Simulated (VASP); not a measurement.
## A VASP study of BaTiO3 (AM05): structure first, properties next

What structure and properties does AM05 give BaTiO3, and how near are they to the measured ones? The steps: full relaxation (AM05), density, ELF and potential (AM05), bands along the symmetry lines (AM05), density of states (AM05), zone-centre phonons (AM05), dielectric tensor and Born charges (AM05), independent-particle dielectric function (AM05), bands along the symmetry lines (AM05 + SOC) and bands along the symmetry lines (HSE06). The start is a cell from a database of measured crystal structures.

Calculated with VASP 6.6.1; AM05; plane waves and PAW (Ba_sv, Ti_sv, O), in the first sound run; inputs show where later runs differ.

The experiments to compare with:

“X-ray diffractometry for the structure determination of a submicrometre single powder grain” (2009, pmc:2678016) reports for BaTiO3, tetragonal perovskite, by single-grain synchrotron X-ray diffraction (single powder grain about 600 x 600 x 300 nm on glass fibre, 300 K): lattice constant a (a of tetragonal cell) 3.9905 ± 0.0013 Å [single submicrometre grain (600 x 600 x 300 nm), not a bulk crystal; possible size effect].

Report form: the programs' logs are mostly left out.

The database entry behind the starting cell differs from later determinations by our own check (c/a about 0.6 % short), so it need not match the best structure at ambient conditions.

## (1) The structure

Before any relaxation, the start is as follows. It takes space group P4mm (No. 99, tetragonal). Conventional cell: a = 4.000 Å, b = 4.000 Å, c = 4.018 Å, α = 90.00°, β = 90.00°, γ = 90.00°. Nearest to Ba lie 12 O at 2.79 to 2.88 Å. Nearest to Ti lie 6 O at 1.89 to 2.13 Å. Nearest to O lie 2 Ti at 1.89 to 2.13 Å and 4 Ba at 2.83 Å. Nearest to O lie 2 Ti at 2.00 Å and 4 Ba at 2.79 to 2.88 Å. Farther neighbours and most contacts between anions are not listed.

## (2) Full relaxation (AM05)

The start need not lie at this functional's minimum. ISIF = 3 frees volume, shape and positions, and EDIFFG sets the threshold on forces and stress at which the search stops. AM05 is built from the electron gas and the surface model, and does well on lattice constants.

INCAR reads:

```
SYSTEM = BaTiO3
PREC = Accurate
ENCUT = 520
EDIFF = 1E-06
NELM = 100
ISMEAR = 0
SIGMA = 0.05
LREAL = .FALSE.
ALGO = Normal
GGA = AM
NBANDS = 26
LASPH = .TRUE.
LORBIT = 11
LWAVE = .FALSE.
LCHARG = .FALSE.
KPAR = 4
IBRION = 2
NSW = 60
ISIF = 3
EDIFFG = -0.01
```

POSCAR reads:

```
BaTiO3
1.0
    3.9998000000      0.0000000000      0.0000000000
    0.0000000000      3.9998000000      0.0000000000
    0.0000000000      0.0000000000      4.0180000000
Ba Ti O
1 1 3
Direct
    0.0000000000      0.0000000000      0.0000000000
    0.5000000000      0.5000000000      0.4900000000
    0.5000000000      0.5000000000      0.0190000000
    0.5000000000      0.0000000000      0.5170000000
    0.0000000000      0.5000000000      0.5170000000
```

KPOINTS reads:

```
Automatic mesh
0
Gamma
6 6 6
0 0 0
```

The projector-augmented-wave data sets are Ba_sv, Ti_sv and O (PBE family, release 64).

The run is started by

```sh
$ mpirun -np 4 vasp_std
```

Elapsed: 5 min, on 4 MPI ranks of Intel Xeon Platinum 8259CL at 2.50GHz (Skylake/Cascade Lake), shared host; peak memory 0.98 GiB.

The gap is read on the k-mesh alone, so it is an upper bound where the band edges lie off the mesh. Harder data sets than Ba_sv exist (the GW ones), and pressures, volumes and forces can shift noticeably with them. The PAW data sets were made with PBE, which is usual practice but a small mismatch for other functionals. The run keeps the 8 symmetry operations of its start, so it cannot find a distortion of lower symmetry.

The steps of the relaxation:

| step | energy less that of the first step (eV) | largest force (eV/Å) | pressure (GPa) | volume (Å³) |
| --- | --- | --- | --- | --- |
| 1 | 0.0000 | 0.3762 | -1.30 | 64.28 |
| 2 | -0.0063 | 0.0820 | 1.77 | 63.31 |
| 3 | -0.0072 | 0.1658 | 0.96 | 63.56 |
| 4 | -0.0128 | 0.1082 | 0.61 | 63.85 |
| 5 | -0.0153 | 0.1246 | 0.27 | 64.27 |
| 6 | -0.0176 | 0.1021 | -0.60 | 64.66 |
| 7 | -0.0177 | 0.1058 | -0.65 | 64.69 |
| 8 | -0.0195 | 0.0851 | -0.01 | 64.52 |
| 9 | -0.0196 | 0.0841 | 0.17 | 64.46 |
| 10 | -0.0196 | 0.0840 | 0.25 | 64.45 |
| 11 | -0.0196 | 0.0843 | 0.24 | 64.46 |
| 12 | -0.0201 | 0.0583 | 0.12 | 64.55 |
| 13 | -0.0203 | 0.0638 | -0.06 | 64.69 |
| 14 | -0.0203 | 0.0574 | -0.05 | 64.65 |
| 15 | -0.0205 | 0.0134 | -0.01 | 64.65 |
| 16 | -0.0205 | 0.0151 | 0.01 | 64.64 |
| 17 | -0.0205 | 0.0136 | -0.01 | 64.64 |
| 18 | -0.0205 | 0.0135 | 0.00 | 64.64 |
| 19 | -0.0205 | 0.0132 | 0.00 | 64.64 |
| 20 | -0.0205 | 0.0047 | 0.02 | 64.64 |

| conventional cell, symmetrised | before | after | change |
| --- | --- | --- | --- |
| a (Å) | 4.000 | 3.967 | -0.8 % |
| b (Å) | 4.000 | 3.967 | -0.8 % |
| c (Å) | 4.018 | 4.107 | +2.2 % |
| volume (Å³/atom) | 12.86 | 12.93 | +0.6 % |

The atoms that moved most (Å, as changes of fractional coordinates times the final cell):

| atom | dx | dy | dz | length |
| --- | --- | --- | --- | --- |
| O3 | 0.000 | 0.000 | 0.061 | 0.061 |
| Ti2 | 0.000 | 0.000 | -0.051 | 0.051 |
| Ba1 | 0.000 | 0.000 | -0.017 | 0.017 |

Final coordinates:

```
Ba Ti O
1.0
     3.96735    0.00000    0.00000
     0.00000    3.96735    0.00000
     0.00000    0.00000    4.10700
Ba Ti O
1 1 3
Direct
  0.00000 0.00000 0.99582
  0.50000 0.50000 0.47768
  0.50000 0.50000 0.03389
  0.50000 0.00000 0.51780
  0.00000 0.50000 0.51780
```

Numbers from this step:

* electrons: 40
* bands: 26
* irreducible k-points: 40
* symmetry operations: 8
* free energy (TOTEN): -40.80 eV
* Fermi energy: 4.167 eV
* pressure: 0.02024 GPa
* metallic: no
* valence top at k: 0.5, 0.5, 0.5
* conduction bottom at k: 0, 0, 0
* least direct gap at k: 0, 0, 0
* SCF cycles over all ionic steps: 124
* gap on the k-mesh: 1.766 eV
* least direct gap on the k-mesh: 2.260 eV

It ends with a largest force of 0.005 eV/Å and a pressure of 0.02 GPa. The volume lies +0.6 % from that of the database's start.

## (3) Density, ELF and potential (AM05)

The relaxed cell gets a fresh self-consistent run, on a basis set for its own volume, to fix the density and to check the remaining stress.

Changes to INCAR since step 2:

```diff
@@ -14,7 +14,5 @@
 LWAVE = .FALSE.
-LCHARG = .FALSE.
-KPAR = 4
-IBRION = 2
-NSW = 60
-ISIF = 3
-EDIFFG = -0.01
+LCHARG = .TRUE.
+ISIF = 2
+LELF = .TRUE.
+LVHAR = .TRUE.
```

POSCAR reads:

```
BaTiO3
1.0
    3.9673506692      0.0000000000      0.0000000000
    0.0000000000      3.9673506692      0.0000000000
    0.0000000000      0.0000000000      4.1069955824
Ba Ti O
1 1 3
Direct
    0.0000000000      0.0000000000      0.9958211917
    0.5000000000      0.5000000000      0.4776847135
    0.5000000000      0.5000000000      0.0338863595
    0.5000000000      0.0000000000      0.5178038677
    0.0000000000      0.5000000000      0.5178038677
```

KPOINTS is that of step 2.

The run is started by

```sh
$ mpirun -np 4 vasp_std
```

Elapsed: 40 s, on 4 MPI ranks; peak memory 0.59 GiB; 2.4 min of CPU time.

Numbers from this step:

```yaml
scf_cycles: 16
bands: 28
fermi_energy: 4.225 eV
pressure: 0.02897 GPa
```

Valence electrons inside each PAW sphere by angular momentum. Sphere charges, by row:

| atom | s (e) | p (e) | d (e) | tot (e) |
| --- | --- | --- | --- | --- |
| Ba1 | 2.002 | 5.639 | 0.33 | 7.971 |
| Ti2 | 2.223 | 6.281 | 1.788 | 10.29 |
| O3 | 1.566 | 3.452 | 0 | 5.018 |
| O4 | 1.56 | 3.455 | 0 | 5.015 |
| O5 | 1.56 | 3.455 | 0 | 5.015 |

ELF in the ac plane at fractional y = 0.500, with atoms of Ti and O within 0.2 Å of it. It is the smooth field of the valence electrons, not physical close to the nuclei.

Ten even steps from '0' (0.01) to '9' (0.97), each cell a mean:
```
00036887885200
00014788863000
33101344321023
76410011100256
88731134311588
67841478631587
46842699942586
67732699952587
88621367521378
76310122210146
22112455542112
00025787875100
00047865786300
00147864687300
```
Columns run along a (4.0 Å), rows up along c (4.1 Å). Atoms in or near the plane, at fractional coordinates: Ti at (0.50, 0.48), O at (0.50, 0.03), O at (0.00, 0.52).

Valence density in the ac plane at fractional y = 0.500, with atoms of Ti and O within 0.2 Å of it. It is the smooth field of the valence electrons, not physical close to the nuclei.

Values in e/Å³, 14 rows by 14 columns, each cell a mean:
```
 0  0  0  0  0  2  3  4  3  1  0  0  0  0
 0  0  0  0  0  1  1  2  1  1  0  0  0  0
 0  0  0  0  0  0  0  0  0  0  0  0  0  0
 1  0  0  0  0  0  0  0  0  0  0  0  0  0
 2  2  1  0  0  1  1  2  1  0  0  0  1  2
 6  4  2  1  1  2  5  6  4  1  1  1  2  5
 8  5  2  1  1  5 10 13  9  3  1  1  3  6
 5  4  1  1  1  4 10 13  9  3  1  1  2  4
 2  1  1  0  1  2  4  6  4  1  0  0  1  1
 1  0  0  0  0  1  1  2  1  1  0  0  0  0
 0  0  0  0  0  1  1  1  1  0  0  0  0  0
 0  0  0  0  0  1  2  3  2  1  0  0  0  0
 0  0  0  0  1  2  5  7  5  2  0  0  0  0
 0  0  0  0  1  3  6  7  5  2  1  0  0  0
```
Columns run along a (4.0 Å), rows up along c (4.1 Å). Atoms in or near the plane, at fractional coordinates: Ti at (0.50, 0.48), O at (0.50, 0.03), O at (0.00, 0.52).

Electrostatic potential energy in the ac plane at fractional y = 0.500, with atoms of Ti and O within 0.2 Å of it. With pseudopotentials it is smooth inside the atoms' cores, unlike the true potential.

Values in eV, 14 rows by 14 columns, each cell a mean:
```
  3   3   4   4   2 -11 -36 -44 -30  -4   3   4   3   3
  3   4   4   4   3   0  -6 -10  -4   2   4   4   4   3
  4   4   4   4   3   1   0  -1   0   2   3   4   4   4
  3   3   3   2   0  -2  -6  -7  -5  -1   1   3   3   3
-23 -13  -1   0  -5 -19 -31 -35 -29 -14  -3   0  -3 -16
-50 -41 -10  -3 -15 -38 -52 -55 -49 -30 -10  -3 -20 -45
-47 -50 -18  -5 -24 -51 -59 -59 -59 -43 -17  -5 -30 -51
-50 -40 -10  -5 -24 -50 -59 -59 -59 -42 -17  -4 -19 -45
-14  -6   0  -2 -14 -37 -51 -55 -49 -30  -9  -1  -1  -8
  2   3   3   1  -4 -18 -29 -34 -27 -13  -2   1   3   3
  4   4   4   3   1  -3  -8 -11  -6  -1   1   3   4   4
  4   4   4   4   2  -6 -24 -33 -19  -2   3   4   4   4
  3   3   4   4   1 -24 -50 -51 -47 -12   2   4   3   3
  3   3   3   4   0 -28 -50 -48 -49 -15   2   4   3   3
```
Columns run along a (4.0 Å; values clipped at the 3rd and 97th percentile), rows up along c (4.1 Å). Atoms in or near the plane, at fractional coordinates: Ti at (0.50, 0.48), O at (0.50, 0.03), O at (0.00, 0.52).

In this run the pressure is 0.03 GPa, small enough to go on.

## (4) Bands along the symmetry lines (AM05)

The mesh alone shows little of the dispersion and can miss band extrema, so KPOINTS_OPT adds a path through the symmetry points after the self-consistent cycle.

INCAR reads:

```
SYSTEM = BaTiO3
PREC = Accurate
ENCUT = 520
EDIFF = 1E-06
NELM = 100
ISMEAR = 0
SIGMA = 0.05
LREAL = .FALSE.
ALGO = Normal
GGA = AM
NBANDS = 35
LASPH = .TRUE.
LORBIT = 11
LWAVE = .FALSE.
LCHARG = .FALSE.
KPAR = 4
```

POSCAR is that of step 3.

KPOINTS is that of step 3.

KPOINTS_OPT reads:

```
Line mode
16
Line-mode
Reciprocal
  0.00000000   0.00000000   0.00000000 GAMMA
  0.00000000   0.50000000   0.00000000 X

  0.00000000   0.50000000   0.00000000 X
  0.50000000   0.50000000   0.00000000 M

  0.50000000   0.50000000   0.00000000 M
  0.00000000   0.00000000   0.00000000 GAMMA

  0.00000000   0.00000000   0.00000000 GAMMA
  0.00000000   0.00000000   0.50000000 Z

  0.00000000   0.00000000   0.50000000 Z
  0.00000000   0.50000000   0.50000000 R

  0.00000000   0.50000000   0.50000000 R
  0.50000000   0.50000000   0.50000000 A

  0.50000000   0.50000000   0.50000000 A
  0.00000000   0.00000000   0.50000000 Z

  0.00000000   0.50000000   0.00000000 X
  0.00000000   0.50000000   0.50000000 R

  0.50000000   0.50000000   0.00000000 M
  0.50000000   0.50000000   0.50000000 A
```

The run is started by

```sh
$ mpirun -np 4 vasp_std
```

Elapsed: 1.7 min, on 4 MPI ranks; peak memory 1.1 GiB; 6.3 min of CPU time.

Numbers from this step:

| Quantity | Value |
| --- | --- |
| SCF cycles | 15 |
| bands | 35 |
| Fermi energy | 4.172 eV |
| pressure | 0.006559 GPa |
| least gap on mesh and path | 1.765 eV |
| least direct gap on mesh and path | 2.259 eV |

The electronic bands at the labelled points (eV, zero at the valence-band top; v1 is the highest filled band, c1 the lowest empty one):

| point | v4 | v3 | v2 | v1 | c1 | c2 | c3 | c4 |
| --- | --- | --- | --- | --- | --- | --- | --- | --- |
| Γ | -1.30 | -0.70 | -0.49 | -0.49 | 1.77 | 2.27 | 2.27 | 4.13 |
| 0.53 of the way | -1.67 | -1.41 | -1.05 | -0.89 | 2.32 | 2.84 | 2.86 | 4.24 |
| X | -1.98 | -1.75 | -1.38 | -1.17 | 2.38 | 3.52 | 3.61 | 4.19 |
| 0.47 of the way | -1.87 | -1.62 | -1.18 | -0.61 | 2.76 | 3.61 | 3.66 | 4.56 |
| M | -1.95 | -1.11 | -1.11 | -0.07 | 3.64 | 3.64 | 4.00 | 4.44 |
| 0.47 of the way | -2.17 | -1.23 | -1.12 | -0.53 | 2.73 | 3.03 | 3.21 | 4.64 |
| Γ | -1.30 | -0.70 | -0.49 | -0.49 | 1.77 | 2.27 | 2.27 | 4.13 |
| 0.47 of the way | -1.67 | -1.41 | -0.60 | -0.60 | 1.83 | 2.86 | 2.86 | 4.13 |
| Z | -2.07 | -2.06 | -0.74 | -0.74 | 1.91 | 3.53 | 3.53 | 4.13 |
| 0.47 of the way | -1.62 | -1.30 | -1.17 | -0.85 | 2.73 | 3.51 | 3.54 | 4.76 |
| R | -1.82 | -1.09 | -1.03 | -0.41 | 3.54 | 3.56 | 3.86 | 4.95 |
| 0.47 of the way | -2.63 | -0.82 | -0.62 | -0.37 | 3.71 | 3.81 | 3.99 | 6.08 |
| A | -2.58 | -0.33 | -0.33 | 0.00 | 4.13 | 4.13 | 4.20 | 6.21 |
| 0.53 of the way | -2.22 | -0.96 | -0.94 | -0.82 | 3.19 | 3.59 | 3.64 | 5.86 |
| Z | -2.07 | -2.06 | -0.74 | -0.74 | 1.91 | 3.53 | 3.53 | 4.13 |
| jump to X | -1.98 | -1.75 | -1.38 | -1.17 | 2.38 | 3.52 | 3.61 | 4.19 |
| 0.47 of the way | -1.61 | -1.60 | -1.39 | -0.86 | 2.91 | 3.54 | 3.65 | 4.77 |
| R | -1.82 | -1.09 | -1.03 | -0.41 | 3.54 | 3.56 | 3.86 | 4.95 |
| jump to M | -1.95 | -1.11 | -1.11 | -0.07 | 3.64 | 3.64 | 4.00 | 4.44 |
| 0.47 of the way | -2.75 | -0.85 | -0.85 | -0.04 | 3.84 | 3.84 | 4.08 | 5.58 |
| A | -2.58 | -0.33 | -0.33 | 0.00 | 4.13 | 4.13 | 4.20 | 6.21 |

Of the projections kept (Ba, Ti, O), the largest for each band there; the rest of the weight can lie on other orbitals:

| point | v4 | v3 | v2 | v1 | c1 | c2 | c3 | c4 |
| --- | --- | --- | --- | --- | --- | --- | --- | --- |
| Γ | O 0.98 | O 0.85 | O 0.90 | O 0.90 | Ti 0.97 | Ti 0.83 | Ti 0.83 | Ti 0.94 |
| X | O 0.71 | O 0.82 | O 0.81 | O 0.86 | Ti 0.89 | Ti 0.80 | Ti 0.80 | Ti 0.91 |
| M | O 0.84 | O 0.88 | O 0.88 | O 0.98 | Ti 0.82 | Ti 0.82 | Ti 0.87 | Ti 0.89 |
| Γ | O 0.98 | O 0.85 | O 0.90 | O 0.90 | Ti 0.97 | Ti 0.83 | Ti 0.83 | Ti 0.94 |
| Z | O 0.91 | O 0.86 | O 0.93 | O 0.93 | Ti 1.00 | Ti 0.81 | Ti 0.81 | Ti 0.94 |
| R | O 0.85 | O 0.88 | O 0.89 | O 0.97 | Ti 0.83 | Ti 0.82 | Ti 0.86 | Ti 0.87 |

The path finds the gap of the mesh within 0.02 eV, so the mesh comes close to both band edges.

## (5) Density of states (AM05)

A density of states needs more k-points than a total energy; ISMEAR = -5 takes tetrahedra, and LORBIT projects the states on the PAW spheres. The mesh is finer than in the run before.

Changes to INCAR since step 4:

```diff
@@ -5,3 +5,3 @@
 NELM = 100
-ISMEAR = 0
+ISMEAR = -5
 SIGMA = 0.05
@@ -16 +16,2 @@
 KPAR = 4
+NEDOS = 2001
```

POSCAR is that of step 4.

KPOINTS reads:

```
Automatic mesh
0
Gamma
8 8 8
0 0 0
```

The run is started by

```sh
$ mpirun -np 4 vasp_std
```

Elapsed: 70 s, on 4 MPI ranks; peak memory 1.1 GiB.

Numbers from this step:

```yaml
irreducible_k_points: 75
fermi_energy: 3.852 eV
pressure: 0.01544 GPa
gap_on_the_k_mesh: 1.765 eV
least_direct_gap_on_the_k_mesh: 2.259 eV
```

The density of states has structure finer than the step of the table below, so its rows give means over 0.5 eV, whole bins alone (the curve runs from -12.0 to 6.95 eV). Peaks (eV: height): total -10.19: 13.1, -9.86: 11.1, -2.63: 10.9, -1.17: 7.81; O p -2.88: 4.03, -2.63: 5.33, -1.17: 5.09, -0.76: 4.63; Ti d -2.63: 1.23, 3.46: 5.39, 4.68: 1.39; Ba p -10.19: 11.3, -9.86: 9.84; Ba d -2.63: 0.250.

States under -12.0 eV and over 7.0 eV are left out. Density of states against energy, zero at the valence-band top; means over each step; 7 of 8 lines; values in states/eV/cell:

| energy (eV) | total | O p | Ti d | Ba p | Ba d | Ti p | Ti s |
| --- | --- | --- | --- | --- | --- | --- | --- |
| -11.5 | 0 | 0 | 0 | 0 | 0 | 0 | 0 |
| -11.0 | 0.152 | 0.00521 | 9.9e-4 | 0.121 | 8.7e-5 | 6.0e-5 | 4.0e-7 |
| -10.5 | 3.29 | 0.0792 | 0.0148 | 2.73 | 0.00252 | 9.8e-4 | 3.1e-4 |
| -10.0 | 8.45 | 0.110 | 0.0209 | 7.36 | 0.00287 | 0.00500 | 0.00177 |
| -9.5 | 0.114 | 4.9e-4 | 2.2e-4 | 0.0993 | 1.6e-5 | 6.2e-5 | 5.2e-5 |
| -9.0 | 0 | 0 | 0 | 0 | 0 | 0 | 0 |
| -8.5 | 0 | 0 | 0 | 0 | 0 | 0 | 0 |
| -8.0 | 0 | 0 | 0 | 0 | 0 | 0 | 0 |
| -7.5 | 0 | 0 | 0 | 0 | 0 | 0 | 0 |
| -7.0 | 0 | 0 | 0 | 0 | 0 | 0 | 0 |
| -6.5 | 0 | 0 | 0 | 0 | 0 | 0 | 0 |
| -6.0 | 0 | 0 | 0 | 0 | 0 | 0 | 0 |
| -5.5 | 0 | 0 | 0 | 0 | 0 | 0 | 0 |
| -5.0 | 0 | 0 | 0 | 0 | 0 | 0 | 0 |
| -4.5 | 0.713 | 0.366 | 0.0753 | 9.4e-4 | 0.00578 | 0.00726 | 0.0730 |
| -4.0 | 3.49 | 1.74 | 0.606 | 0.0223 | 0.0373 | 0.0498 | 0.146 |
| -3.5 | 4.04 | 2.01 | 0.750 | 0.0598 | 0.0497 | 0.0852 | 0.0337 |
| -3.0 | 5.97 | 3.08 | 0.679 | 0.155 | 0.145 | 0.215 | 0.0370 |
| -2.5 | 5.93 | 3.00 | 0.630 | 0.312 | 0.144 | 0.109 | 0.0194 |
| -2.0 | 2.98 | 1.72 | 0.224 | 0.0509 | 0.0549 | 0.0688 | 0.0235 |
| -1.5 | 2.90 | 1.82 | 0.106 | 0.0423 | 0.0542 | 0.0317 | 0.0105 |
| -1.0 | 6.62 | 4.39 | 0.180 | 0.147 | 0.0965 | 0.0454 | 0.0116 |
| -0.5 | 3.08 | 2.17 | 0.0400 | 0.0389 | 0.0356 | 0.00849 | 8.2e-4 |
| 0.0 | 0.284 | 0.211 | 4.4e-4 | 6.3e-4 | 0.00285 | 2.0e-4 | 0 |
| 0.5 | 0 | 0 | 0 | 0 | 0 | 0 | 0 |
| 1.0 | 0 | 0 | 0 | 0 | 0 | 0 | 0 |
| 1.5 | 9.2e-5 | 0 | 6.9e-5 | 0 | 0 | 0 | 0 |
| 2.0 | 0.280 | 0.0155 | 0.215 | 6.4e-5 | 0.00448 | 1.2e-4 | 3.7e-5 |
| 2.5 | 1.68 | 0.153 | 1.24 | 0.00123 | 0.0251 | 0.00345 | 8.3e-4 |
| 3.0 | 2.86 | 0.332 | 2.11 | 0.00334 | 0.0357 | 0.00439 | 0.00150 |
| 3.5 | 5.58 | 0.742 | 4.16 | 0.00953 | 0.0685 | 0.00638 | 0.00190 |
| 4.0 | 1.64 | 0.209 | 1.25 | 0.00567 | 0.0218 | 0.00174 | 3.0e-4 |
| 4.5 | 1.23 | 0.0917 | 0.960 | 2.3e-4 | 0.00452 | 0.0191 | 0.00674 |
| 5.0 | 1.64 | 0.154 | 1.16 | 6.7e-4 | 0.0572 | 0.0270 | 0.0166 |
| 5.5 | 1.35 | 0.159 | 0.748 | 0.00138 | 0.156 | 0.0243 | 0.0107 |
| 6.0 | 1.91 | 0.265 | 0.894 | 0.00320 | 0.300 | 0.0344 | 0.0184 |
| 6.5 | 2.12 | 0.332 | 0.755 | 0.00487 | 0.488 | 0.0308 | 0.0111 |

The gap on this mesh is 1.76 eV. In the top eV of the valence band the largest shares in the PAW spheres are O p 69 %. The rest lies in smaller channels or between the spheres.

## (6) Zone-centre phonons (AM05)

Zone-centre modes test whether the atoms sit at a minimum within this cell. IBRION = 8 takes the force constants from linear response, which needs tightly converged orbitals.

INCAR reads:

```
SYSTEM = BaTiO3
PREC = Accurate
ENCUT = 520
EDIFF = 1E-08
NELM = 100
ISMEAR = 0
SIGMA = 0.05
LREAL = .FALSE.
ALGO = Normal
GGA = AM
NBANDS = 26
LASPH = .TRUE.
LORBIT = 11
LWAVE = .FALSE.
LCHARG = .FALSE.
KPAR = 4
IBRION = 8
LEPSILON = .TRUE.
ISIF = 2
```

POSCAR is that of step 5.

KPOINTS reads:

```
Automatic mesh
0
Gamma
11 11 11
0 0 0
```

The run is started by

```sh
$ mpirun -np 4 vasp_std
```

It took 76 min on 4 MPI ranks.

The run was cut off at its time limit.

More ranks or a longer limit would be the way on.

## (7) Dielectric tensor and Born charges (AM05)

The response to a static field gives the electronic dielectric tensor and the Born charges. It needs tightly converged orbitals, hence the small EDIFF.

Changes to INCAR since step 6:

```diff
@@ -6,3 +6,3 @@
 ISMEAR = 0
-SIGMA = 0.05
+SIGMA = 0.01
 LREAL = .FALSE.
@@ -16,4 +16,2 @@
 KPAR = 4
-IBRION = 8
 LEPSILON = .TRUE.
-ISIF = 2
```

POSCAR is that of step 6.

KPOINTS reads:

```
Automatic mesh
0
Gamma
13 13 12
0 0 0
```

The run is started by

```sh
$ mpirun -np 4 vasp_std
```

The job ended after 51 min (4 MPI ranks).

The run was cut off at its time limit.

More ranks or a longer limit would be the way on.

[end of part 1 of 2]

[Lines on the potential files, build, host, timing and source positions are cut from VASP's logs without a mark.]

[Logs are printed without paths, hosts, clocks, repeated set-up lines and the standing remarks that a program may print on its own settings, such as how far it seeks lower states.]

[Hosts, paths, dates, database ids (printed as entryN), source tags and the programs' standing remarks are cut or masked in the printed files.]

[A measured line is paired with the nearest computed mode of its activity, which favours agreement.]

[In band tables of VASP the shares of atoms and orbitals are scaled to a sum of 1 inside the atoms' spheres.]
